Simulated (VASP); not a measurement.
**CaHCl in VASP 6.6.1, single-point calculation**

INCAR

```
ISIF = 2
PREC = Accurate
LCHARG = .FALSE.
ENCUT = 400
SIGMA = 0.02
LREAL = .FALSE.
GGA = PE
ISMEAR = -1
ISYM = 1
NSW = 0
IBRION = -1
NELM = 70
LWAVE = .FALSE.
EDIFF = 1E-7
LASPH = .FALSE.
NBANDS = 27
```

KPOINTS

```
KPOINTS created by Atomic Simulation Environment
0
Gamma
6 6 4
0 0 0
```

POSCAR

```
Ca H  Cl
 1.0000000000000000
     3.5980030743999998    0.0000000000000000    0.0000000000000000
     0.0000000000000000    3.5980030743999998    0.0000000000000000
     0.0000000000000000    0.0000000000000000    6.4475242274999998
 Ca  H   Cl
   2   2   2
Cartesian
 -0.0000000000000000  1.7990015371999999  1.2609737212449994
  1.7990015371999999 -0.0000000000000000  5.1865505062550010
  0.0000000000000000  0.0000000000000000  0.0000000000000000
  1.7990015371999999  1.7990015371999999  0.0000000000000000
  0.0000000000000000  1.7990015371999999  4.1758229580836153
  1.7990015371999999 -0.0000000000000000  2.2717012694163823
```

The recommended PBE PAW datasets give the neutral cell 36 valence electrons.

Command

```
mpirun -np 1 vasp_std
```

OSZICAR

```
N       E                     dE             d eps       ncg     rms          rms(c)
DAV:   1     0.280895486442E+03    0.28090E+03   -0.15040E+04  1620   0.105E+03
DAV:   2    -0.335727014603E+01   -0.28425E+03   -0.27601E+03  1909   0.322E+02
DAV:   3    -0.230181617845E+02   -0.19661E+02   -0.19572E+02  2443   0.759E+01
DAV:   4    -0.239612555640E+02   -0.94309E+00   -0.94108E+00  2623   0.138E+01
DAV:   5    -0.239819083639E+02   -0.20653E-01   -0.20652E-01  2331   0.160E+00    0.826E+00
DAV:   6    -0.229203515277E+02    0.10616E+01   -0.10926E+00  1863   0.660E+00    0.475E+00
DAV:   7    -0.226097949776E+02    0.31056E+00   -0.16588E+00  2025   0.657E+00    0.136E+00
DAV:   8    -0.226249444400E+02   -0.15149E-01   -0.18831E-01  2052   0.250E+00    0.618E-01
DAV:   9    -0.226261496936E+02   -0.12053E-02   -0.11608E-02  2351   0.568E-01    0.301E-01
DAV:  10    -0.226273078226E+02   -0.11581E-02   -0.18975E-03  2255   0.251E-01    0.107E-01
DAV:  11    -0.226274177666E+02   -0.10994E-03   -0.25107E-04  2188   0.960E-02    0.451E-02
DAV:  12    -0.226274284736E+02   -0.10707E-04   -0.62752E-05  2109   0.417E-02    0.191E-02
DAV:  13    -0.226274287266E+02   -0.25300E-06   -0.96362E-06  2495   0.153E-02    0.681E-03
DAV:  14    -0.226274292604E+02   -0.53382E-06   -0.17081E-06  2221   0.710E-03    0.173E-03
DAV:  15    -0.226274291710E+02    0.89414E-07   -0.16514E-07  1714   0.262E-03
   1 F= -.22627429E+02 E0= -.22627429E+02  d E =-.589271E-12
```

Standard output (part)

```
POSCAR found type information on POSCAR CaH Cl
 POSCAR found :  3 types and       6 ions
 LDA part: xc-table for (Slater+PW92), standard interpolation
 POSCAR, INCAR and KPOINTS ok, starting setup
 WAVECAR not read
 entering main loop
```

From OUTCAR

```
k-points           NKPTS =     30   k-points in BZ     NKDIM =     30   number of bands    NBANDS=     27

   NELECT =      36.0000    total number of electrons

   dimension x,y,z NGX =    24 NGY =   24 NGZ =   42
   dimension x,y,z NGXF=    48 NGYF=   48 NGZF=   84

  energy-cutoff  :      400.00
  volume of cell :       83.47
      direct lattice vectors                 reciprocal lattice vectors
     3.598003074  0.000000000  0.000000000     0.277931947  0.000000000  0.000000000
     0.000000000  3.598003074  0.000000000     0.000000000  0.277931947  0.000000000
     0.000000000  0.000000000  6.447524227     0.000000000  0.000000000  0.155098293

 k-points in reciprocal lattice and weights: KPOINTS created by Atomic Simulation Env
   0.00000000  0.00000000  0.00000000       0.007
   0.16666667  0.00000000  0.00000000       0.028
   0.33333333  0.00000000  0.00000000       0.028
   0.50000000  0.00000000  0.00000000       0.014
   0.16666667  0.16666667  0.00000000       0.028
   0.33333333  0.16666667  0.00000000       0.056
   0.50000000  0.16666667  0.00000000       0.028
   0.33333333  0.33333333  0.00000000       0.028
   ...

 E-fermi :   3.6141

 k-point     1 :       0.0000    0.0000    0.0000
  band No.  band energies     occupation
      1     -35.0412      2.00000
      2     -35.0052      2.00000
      3     -16.3148      2.00000
      4     -16.0575      2.00000
      5     -16.0575      2.00000
      6     -16.0362      2.00000
      7     -15.9845      2.00000
      8     -15.9845      2.00000
      9     -11.8972      2.00000
     10     -10.9360      2.00000
     11      -1.4233      2.00000
     12       0.4581      2.00000
     13       0.4581      2.00000
     14       0.9467      2.00000
     15       1.6599      2.00000
     16       1.7215      2.00000
     17       1.7215      2.00000
     18       3.0069      2.00000
     19       7.3333      0.00000
     20       8.2295      0.00000
     21       9.0332      0.00000
     22       9.0332      0.00000
     23       9.4751      0.00000
     24       9.7445      0.00000
     25      10.3442      0.00000
     26      10.4150      0.00000
     27      11.0474      0.00000

 k-point     2 :       0.1667    0.0000    0.0000
  band No.  band energies     occupation
      1     -35.0342      2.00000
      2     -35.0031      2.00000
      3     -16.2810      2.00000
      4     -16.1619      2.00000
      5     -16.0812      2.00000
      6     -16.0454      2.00000
      7     -16.0145      2.00000
      8     -15.9820      2.00000
      9     -11.7429      2.00000
     10     -10.9008      2.00000
     11      -1.1907      2.00000
     12      -0.2794      2.00000
     13       0.5006      2.00000
     14       0.6316      2.00000
     15       1.3146      2.00000
     16       1.5642      2.00000
     17       2.3507      2.00000
     18       3.0190      2.00000
     19       7.8099      0.00000
     20       7.9086      0.00000
     21       8.5770      0.00000
     22       8.6698      0.00000
     23       9.9399      0.00000
     24      10.1185      0.00000
     25      10.6657      0.00000
     26      10.7409      0.00000
     27      10.7533      0.00000

 ...

  Total        7.4019065      7.4019065      6.1723490      0.0000000      0.0000000     -0.0000000
  in kB      142.0816975    142.0816975    118.4799914      0.0000000      0.0000000     -0.0000000
  external PRESSURE =     134.2144621 kB  Pullay stress =       0.0000000 kB

 POSITION                                       TOTAL-FORCE (eV/Angst)
 -----------------------------------------------------------------------------------
      0.00000      1.79900      1.26097         0.000000      0.000000     -0.050936
      1.79900      0.00000      5.18655        -0.000000      0.000000      0.050936
      0.00000      0.00000      0.00000        -0.000000      0.000000      0.000000
      1.79900      1.79900      0.00000         0.000000      0.000000      0.000000
      0.00000      1.79900      4.17582        -0.000000      0.000000      0.005537
      1.79900      0.00000      2.27170        -0.000000      0.000000     -0.005537
 -----------------------------------------------------------------------------------
    total drift:                                0.000000      0.000000      0.000000

  FREE ENERGIE OF THE ION-ELECTRON SYSTEM (eV)
  ---------------------------------------------------
  free  energy   TOTEN  =       -22.6274291710 eV

  energy  without entropy=      -22.6274291710  energy(sigma->0) =      -22.62742917
```

It converged. Results: gap between bands v and c on the k mesh 3.66 eV; least direct gap on the k mesh 3.70 eV; pressure 13.4 GPa; largest force 0.05 eV/Å. Band v is the last that the valence electrons fill when counted band by band, and c is the next.

On sound settings PBE gives a gap of 3.67 eV on its mesh and a pressure of 13.6 GPa for the intended cell.

The run took about 24 s on one core of a shared host (Intel Xeon Platinum 8488C) and held 0.18 GiB at most.
